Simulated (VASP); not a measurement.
# How k-mesh and number of MPI ranks change a VASP run on Ga2O3, part 2 of 3

Aim: find what the k-mesh and number of MPI ranks change for Ga2O3, and what they cost. The series runs use LDA. The start is a cell from a database of measured crystal structures.

VASP 6.6.1; LDA; plane waves and PAW (Ga_d, O).

Still holding for the runs below: Spin-orbit coupling is off here; it would split degenerate levels.

So far. Step 4 (K-mesh: 4 2 4): Against the run before the energy moves by -9.10 meV an atom and the pressure by -0.07 GPa, after 15 cycles in 7.2 s.

### 5. K-mesh: 5 3 5

Contents of INCAR:

```
SYSTEM = Ga2O3
PREC = Accurate
ENCUT = 520
EDIFF = 1E-06
NELM = 100
ISMEAR = -1
SIGMA = 0.05
LREAL = .FALSE.
ALGO = Normal
GGA = CA
NBANDS = 54
LORBIT = 11
LWAVE = .FALSE.
LCHARG = .FALSE.
KPAR = 8
ISIF = 2
```

Contents of POSCAR:

```
Ga2O3
1.0
    0.0000000000      3.0371000000      0.0000000000
   -1.3859888959      0.0000000000      5.6300087380
    6.1070000000     -1.5185500000      0.0000000000
Ga O
4 6
Direct
    0.0905000000      0.7946000000      0.1810000000
    0.9095000000      0.2054000000      0.8190000000
    0.6586600000      0.3140200000      0.3173200000
    0.3413400000      0.6859800000      0.6826800000
    0.1645000000      0.1098000000      0.3290000000
    0.8355000000      0.8902000000      0.6710000000
    0.1733000000      0.5632000000      0.3466000000
    0.8267000000      0.4368000000      0.6534000000
    0.4959000000      0.2566000000      0.9918000000
    0.5041000000      0.7434000000      0.0082000000
```

Contents of KPOINTS:

```
Automatic mesh
0
Gamma
5 3 5
0 0 0
```

The projector-augmented-wave data sets are Ga_d and O (PBE family, release 64).

Started as:

```
$ mpirun -np 8 vasp_std
```

What it wrote:

```text
[banner, memory and clock lines left out]
running    8 mpi-ranks, on    1 nodes
[...]
[... a notice as in an earlier step ...]

 [... a notice as in an earlier step ...]

 LDA part: xc-table for (Slater(with rela. corr.)+CA(PZ))
 , standard interpolation
 POSCAR, INCAR and KPOINTS ok, starting setup
[...]
entering main loop
       N       E                     dE             d eps       ncg     rms          rms(c)
DAV:   1     0.121982219671E+04    0.12198E+04   -0.39928E+04  3008   0.298E+03
DAV:   2     0.192809826750E+03   -0.10270E+04   -0.97050E+03  2672   0.817E+02
DAV:   3    -0.553872612595E+02   -0.24820E+03   -0.24099E+03  3008   0.264E+02
DAV:   4    -0.761673929473E+02   -0.20780E+02   -0.20553E+02  3194   0.825E+01
[...]
DAV:  13    -0.686132120619E+02   -0.39727E-06   -0.98472E-05  3562   0.841E-02    0.538E-03
DAV:  14    -0.686132134970E+02   -0.14351E-05   -0.15908E-05  3144   0.602E-02    0.752E-03
DAV:  15    -0.686132127701E+02    0.72683E-06   -0.19271E-06  1844   0.232E-02
   1 F= -.68613213E+02 E0= -.68613213E+02  d E =-.281782E-10
```

Run time: 12 s. Hardware: 8 MPI ranks of Intel Xeon 6975P-C (Granite Rapids), shared host; peak memory 2.1 GiB.

From OUTCAR (step 5):

```text
  Total       -1.7457446     -1.6611951     -2.0931151      0.0000000      0.0000000     -0.0005915
  in kB      -26.7852189    -25.4879641    -32.1149773      0.0000000      0.0000000     -0.0090750
  external PRESSURE =     -28.1293868 kB  Pullay stress =       0.0000000 kB

 POSITION                                       TOTAL-FORCE (eV/Angst)
 -----------------------------------------------------------------------------------
      0.00406      0.00000      4.47360         0.040568      0.000000      0.054481
      4.71695      1.51855      1.15640        -0.040568     -0.000000     -0.054481
      1.50265      1.51855      1.76794        -0.015438      0.000000      0.043340
      3.21837      0.00000      3.86207         0.015438      0.000000     -0.043340
      1.85702     -0.00000      0.61817        -0.037619     -0.000000     -0.036169
      2.86399      1.51855      5.01183         0.037619      0.000000      0.036169
      1.33610     -0.00000      3.17082         0.049919      0.000000     -0.052205
      3.38491      1.51855      2.45919        -0.049919      0.000000      0.052205
      5.70128      0.00000      1.44466         0.081253      0.000000     -0.000364
     -0.98027      1.51855      4.18535        -0.081253      0.000000      0.000364
 -----------------------------------------------------------------------------------
    total drift:                                0.000000     -0.000000     -0.000000

  FREE ENERGIE OF THE ION-ELECTRON SYSTEM (eV)
  ---------------------------------------------------
  free  energy   TOTEN  =       -68.6132127701 eV

  energy  without entropy=      -68.6132127701  energy(sigma->0) =      -68.61321277

[... 1 part as in an earlier step ...]

[... 2 further parts left out ...]
[key lines of the parts left out:]
E-fermi :   4.6960
```

Against the run before the energy moves by -4.16 meV an atom and the pressure by +0.01 GPa, after 15 cycles in 12 s.

### 6. K-mesh: 7 4 7

INCAR is that of step 5.

POSCAR is that of step 5.

Contents of KPOINTS:

```
Automatic mesh
0
Gamma
7 4 7
0 0 0
```

Started as:

```
$ mpirun -np 8 vasp_std
```

What it wrote:

```text
[... set-up lines as in an earlier step ...]
 entering main loop
       N       E                     dE             d eps       ncg     rms          rms(c)
DAV:   1     0.121362651023E+04    0.12136E+04   -0.40044E+04  7634   0.300E+03
DAV:   2     0.192486255522E+03   -0.10211E+04   -0.96278E+03  6688   0.821E+02
DAV:   3    -0.556545459044E+02   -0.24814E+03   -0.24129E+03  7456   0.263E+02
DAV:   4    -0.761663736332E+02   -0.20512E+02   -0.20290E+02  8032   0.821E+01
[...]
DAV:  13    -0.686179269931E+02    0.75650E-07   -0.10075E-04  8916   0.844E-02    0.557E-03
DAV:  14    -0.686179284673E+02   -0.14742E-05   -0.16880E-05  7900   0.608E-02    0.755E-03
DAV:  15    -0.686179277562E+02    0.71105E-06   -0.18851E-06  4668   0.246E-02
   1 F= -.68617928E+02 E0= -.68617928E+02  d E =-.280132E-10
```

Wall time 30 s (8 MPI ranks); peak memory 2.9 GiB; 3.1 min of CPU time.

OUTCAR, selected parts (step 6):

```text
  Total       -1.7229356     -1.6733210     -2.0895593      0.0000000      0.0000000      0.0048642
  in kB      -26.4352579    -25.6740136    -32.0604195      0.0000000      0.0000000      0.0746320
  external PRESSURE =     -28.0565637 kB  Pullay stress =       0.0000000 kB

 POSITION                                       TOTAL-FORCE (eV/Angst)
 -----------------------------------------------------------------------------------
      0.00406      0.00000      4.47360         0.040542     -0.000000      0.053995
      4.71695      1.51855      1.15640        -0.040542      0.000000     -0.053995
      1.50265      1.51855      1.76794        -0.015474      0.000000      0.043656
      3.21837      0.00000      3.86207         0.015474      0.000000     -0.043656
      1.85702     -0.00000      0.61817        -0.036597      0.000000     -0.035011
      2.86399      1.51855      5.01183         0.036597      0.000000      0.035011
      1.33610     -0.00000      3.17082         0.049573      0.000000     -0.053608
      3.38491      1.51855      2.45919        -0.049573     -0.000000      0.053608
      5.70128      0.00000      1.44466         0.081593      0.000000      0.000159
     -0.98027      1.51855      4.18535        -0.081593     -0.000000     -0.000159
 -----------------------------------------------------------------------------------
    total drift:                                0.000000     -0.000000     -0.000000

  FREE ENERGIE OF THE ION-ELECTRON SYSTEM (eV)
  ---------------------------------------------------
  free  energy   TOTEN  =       -68.6179277562 eV

  energy  without entropy=      -68.6179277562  energy(sigma->0) =      -68.61792776

[... 1 part as in an earlier step ...]

[... 2 further parts left out ...]
[key lines of the parts left out:]
E-fermi :   4.6896
```

Against the run before the energy moves by -0.47 meV an atom and the pressure by +0.01 GPa, after 15 cycles in 30 s.

### 7. K-mesh: 9 5 9

INCAR is that of step 6.

POSCAR is that of step 6.

Contents of KPOINTS:

```
Automatic mesh
0
Gamma
9 5 9
0 0 0
```

Started as:

```
$ mpirun -np 8 vasp_std
```

What it wrote:

```text
[... set-up lines as in an earlier step ...]
 entering main loop
       N       E                     dE             d eps       ncg     rms          rms(c)
DAV:   1     0.119639811693E+04    0.11964E+04   -0.40296E+04 14770   0.299E+03
DAV:   2     0.186794289161E+03   -0.10096E+04   -0.95287E+03 12852   0.811E+02
DAV:   3    -0.561361654156E+02   -0.24293E+03   -0.23617E+03 14244   0.260E+02
DAV:   4    -0.762084641601E+02   -0.20072E+02   -0.19848E+02 15564   0.811E+01
[...]
DAV:  13    -0.686182308117E+02    0.97483E-07   -0.10110E-04 17226   0.846E-02    0.560E-03
DAV:  14    -0.686182322790E+02   -0.14673E-05   -0.16396E-05 15242   0.607E-02    0.762E-03
DAV:  15    -0.686182315408E+02    0.73822E-06   -0.18231E-06  8698   0.247E-02
   1 F= -.68618232E+02 E0= -.68618232E+02  d E =-.218587E-10
```

It took 61 s on 8 MPI ranks; peak memory 4.2 GiB.

From OUTCAR (step 7):

```text
  Total       -1.7200926     -1.6732617     -2.0886294      0.0000000      0.0000000      0.0052879
  in kB      -26.3916370    -25.6731035    -32.0461518      0.0000000      0.0000000      0.0811329
  external PRESSURE =     -28.0369641 kB  Pullay stress =       0.0000000 kB

 POSITION                                       TOTAL-FORCE (eV/Angst)
 -----------------------------------------------------------------------------------
      0.00406      0.00000      4.47360         0.040599     -0.000000      0.053940
      4.71695      1.51855      1.15640        -0.040599      0.000000     -0.053940
      1.50265      1.51855      1.76794        -0.015478      0.000000      0.043661
      3.21837      0.00000      3.86207         0.015478     -0.000000     -0.043661
      1.85702     -0.00000      0.61817        -0.036483      0.000000     -0.034915
      2.86399      1.51855      5.01183         0.036483      0.000000      0.034915
      1.33610     -0.00000      3.17082         0.049551      0.000000     -0.053716
      3.38491      1.51855      2.45919        -0.049551     -0.000000      0.053716
      5.70128      0.00000      1.44466         0.081679      0.000000      0.000246
     -0.98027      1.51855      4.18535        -0.081679      0.000000     -0.000246
 -----------------------------------------------------------------------------------
    total drift:                                0.000000     -0.000000     -0.000000

  FREE ENERGIE OF THE ION-ELECTRON SYSTEM (eV)
  ---------------------------------------------------
  free  energy   TOTEN  =       -68.6182315408 eV

  energy  without entropy=      -68.6182315408  energy(sigma->0) =      -68.61823154

[... 1 part as in an earlier step ...]

[... 2 further parts left out ...]
[key lines of the parts left out:]
E-fermi :   4.6983
```

Against the run before the energy moves by -0.03 meV an atom while the pressure stays within 0.01 GPa, after 15 cycles in 61 s.

### 8. K-mesh: 11 6 11

INCAR is that of step 7.

POSCAR is that of step 7.

Contents of KPOINTS:

```
Automatic mesh
0
Gamma
11 6 11
0 0 0
```

Started as:

```
$ mpirun -np 8 vasp_std
```

What it wrote:

```text
[... set-up lines as in an earlier step ...]
 entering main loop
       N       E                     dE             d eps       ncg     rms          rms(c)
DAV:   1     0.119865428132E+04    0.11987E+04   -0.40215E+04 25980   0.299E+03
DAV:   2     0.188235031847E+03   -0.10104E+04   -0.95430E+03 22752   0.810E+02
DAV:   3    -0.561550077724E+02   -0.24439E+03   -0.23745E+03 25414   0.261E+02
DAV:   4    -0.761940569253E+02   -0.20039E+02   -0.19823E+02 27452   0.809E+01
[...]
DAV:  13    -0.686182868000E+02   -0.76875E-06   -0.10488E-04 30858   0.849E-02    0.565E-03
DAV:  14    -0.686182882247E+02   -0.14246E-05   -0.16380E-05 27182   0.614E-02    0.768E-03
DAV:  15    -0.686182874614E+02    0.76325E-06   -0.18478E-06 15698   0.268E-02
   1 F= -.68618287E+02 E0= -.68618287E+02  d E =-.978368E-10
```

Wall time 90 s (8 MPI ranks); peak memory 6.4 GiB.

OUTCAR, selected parts (step 8):

```text
  Total       -1.7197102     -1.6731353     -2.0881714      0.0000000      0.0000000      0.0052098
  in kB      -26.3857691    -25.6711648    -32.0391254      0.0000000      0.0000000      0.0799346
  external PRESSURE =     -28.0320198 kB  Pullay stress =       0.0000000 kB

 POSITION                                       TOTAL-FORCE (eV/Angst)
 -----------------------------------------------------------------------------------
      0.00406      0.00000      4.47360         0.040615      0.000000      0.053929
      4.71695      1.51855      1.15640        -0.040615      0.000000     -0.053929
      1.50265      1.51855      1.76794        -0.015457     -0.000000      0.043674
      3.21837      0.00000      3.86207         0.015457      0.000000     -0.043674
      1.85702     -0.00000      0.61817        -0.036454      0.000000     -0.034956
      2.86399      1.51855      5.01183         0.036454     -0.000000      0.034956
      1.33610     -0.00000      3.17082         0.049514     -0.000000     -0.053688
      3.38491      1.51855      2.45919        -0.049514      0.000000      0.053688
      5.70128      0.00000      1.44466         0.081618     -0.000000      0.000260
     -0.98027      1.51855      4.18535        -0.081618      0.000000     -0.000260
 -----------------------------------------------------------------------------------
    total drift:                                0.000000     -0.000000     -0.000000

  FREE ENERGIE OF THE ION-ELECTRON SYSTEM (eV)
  ---------------------------------------------------
  free  energy   TOTEN  =       -68.6182874614 eV

  energy  without entropy=      -68.6182874613  energy(sigma->0) =      -68.61828746

[... 1 part as in an earlier step ...]

[... 2 further parts left out ...]
[key lines of the parts left out:]
E-fermi :   4.6173
```

Against the run before the energy moves by -0.01 meV an atom while the pressure stays within 0.01 GPa, after 15 cycles in 90 s.

### 9. K-mesh: 14 7 14

INCAR is that of step 8.

POSCAR is that of step 8.

Contents of KPOINTS:

```
Automatic mesh
0
Gamma
14 7 14
0 0 0
```

Started as:

```
$ mpirun -np 8 vasp_std
```

What it wrote:

```text
[... set-up lines as in an earlier step ...]
 entering main loop
       N       E                     dE             d eps       ncg     rms          rms(c)
DAV:   1     0.120214230440E+04    0.12021E+04   -0.40152E+04 47352   0.299E+03
DAV:   2     0.190815824656E+03   -0.10113E+04   -0.95493E+03 41368   0.814E+02
DAV:   3    -0.558452712787E+02   -0.24666E+03   -0.23949E+03 46382   0.262E+02
DAV:   4    -0.761892920401E+02   -0.20344E+02   -0.20123E+02 50180   0.815E+01
[...]
DAV:  13    -0.686182852408E+02   -0.18509E-06   -0.10008E-04 55770   0.837E-02    0.564E-03
DAV:  14    -0.686182866694E+02   -0.14287E-05   -0.16016E-05 48968   0.612E-02    0.767E-03
DAV:  15    -0.686182859123E+02    0.75718E-06   -0.18711E-06 28852   0.256E-02
   1 F= -.68618286E+02 E0= -.68618286E+02  d E =-.580684E-10
```

Run time: 2.2 min. Hardware: 8 MPI ranks; peak memory 11 GiB.

Parts of OUTCAR (step 9):

```text
  Total       -1.7197172     -1.6730453     -2.0881770      0.0000000      0.0000000      0.0052419
  in kB      -26.3858776    -25.6697839    -32.0392101      0.0000000      0.0000000      0.0804280
  external PRESSURE =     -28.0316239 kB  Pullay stress =       0.0000000 kB

 POSITION                                       TOTAL-FORCE (eV/Angst)
 -----------------------------------------------------------------------------------
      0.00406      0.00000      4.47360         0.040607      0.000000      0.053934
      4.71695      1.51855      1.15640        -0.040607     -0.000000     -0.053934
      1.50265      1.51855      1.76794        -0.015450      0.000000      0.043659
      3.21837      0.00000      3.86207         0.015450     -0.000000     -0.043659
      1.85702     -0.00000      0.61817        -0.036447      0.000000     -0.034939
      2.86399      1.51855      5.01183         0.036447      0.000000      0.034939
      1.33610     -0.00000      3.17082         0.049528      0.000000     -0.053697
      3.38491      1.51855      2.45919        -0.049528     -0.000000      0.053697
      5.70128      0.00000      1.44466         0.081652      0.000000      0.000266
     -0.98027      1.51855      4.18535        -0.081652      0.000000     -0.000266
 -----------------------------------------------------------------------------------
    total drift:                                0.000000     -0.000000     -0.000000

  FREE ENERGIE OF THE ION-ELECTRON SYSTEM (eV)
  ---------------------------------------------------
  free  energy   TOTEN  =       -68.6182859123 eV

  energy  without entropy=      -68.6182859122  energy(sigma->0) =      -68.61828591

[... 1 part as in an earlier step ...]

[... 2 further parts left out ...]
[key lines of the parts left out:]
E-fermi :   4.6436
```

Against the run before the energy stays within 0.01 meV an atom and the pressure within 0.01 GPa, after 15 cycles in 2.2 min.

### 10. The k-mesh series as a table

This step: convergence of LDA results with the mesh; plane waves and PAW (VASP 6.6.1).

No new run; the numbers come from the runs before.

Differences are taken from the run with 14 7 14. Results of the series, by row:

```
setting     status  energy less the reference (meV/atom)  pressure (GPa)  largest force difference (meV/Å)  gap (eV)  SCF cycles  wall time (s)
  2 1 2  converged                                   205           -1.17                             321.9     2.273          15            2.4
  3 2 3  converged                                 13.77          -2.752                             27.41     2.353          15            4.6
  4 2 4  converged                                 4.672          -2.822                             16.07     2.343          15            7.2
  5 3 5  converged                                0.5073          -2.813                             1.492     2.362          15           12.2
  7 4 7  converged                               0.03581          -2.806                              0.15     2.343          15             30
  9 5 9  converged                              0.005437          -2.804                             0.036     2.342          15             61
11 6 11  converged                              -1.55e-4          -2.803                             0.034     2.332          15             90
14 7 14  converged                                     0          -2.803                                 0      2.34          15            134
```

(Continued in part 3 of 3.)

[Lines on the potential files, build, host, timing and source positions are cut from VASP's logs without a mark.]

[Logs are printed without paths, hosts, clocks, repeated set-up lines and the standing remarks that a program may print on its own settings, such as how far it seeks lower states.]

[Hosts, paths, dates, database ids (printed as entryN), source tags and the programs' standing remarks are cut or masked in the printed files.]

[A measured line is paired with the nearest computed mode of its activity, which favours agreement.]

[In band tables of VASP the shares of atoms and orbitals are scaled to a sum of 1 inside the atoms' spheres.]
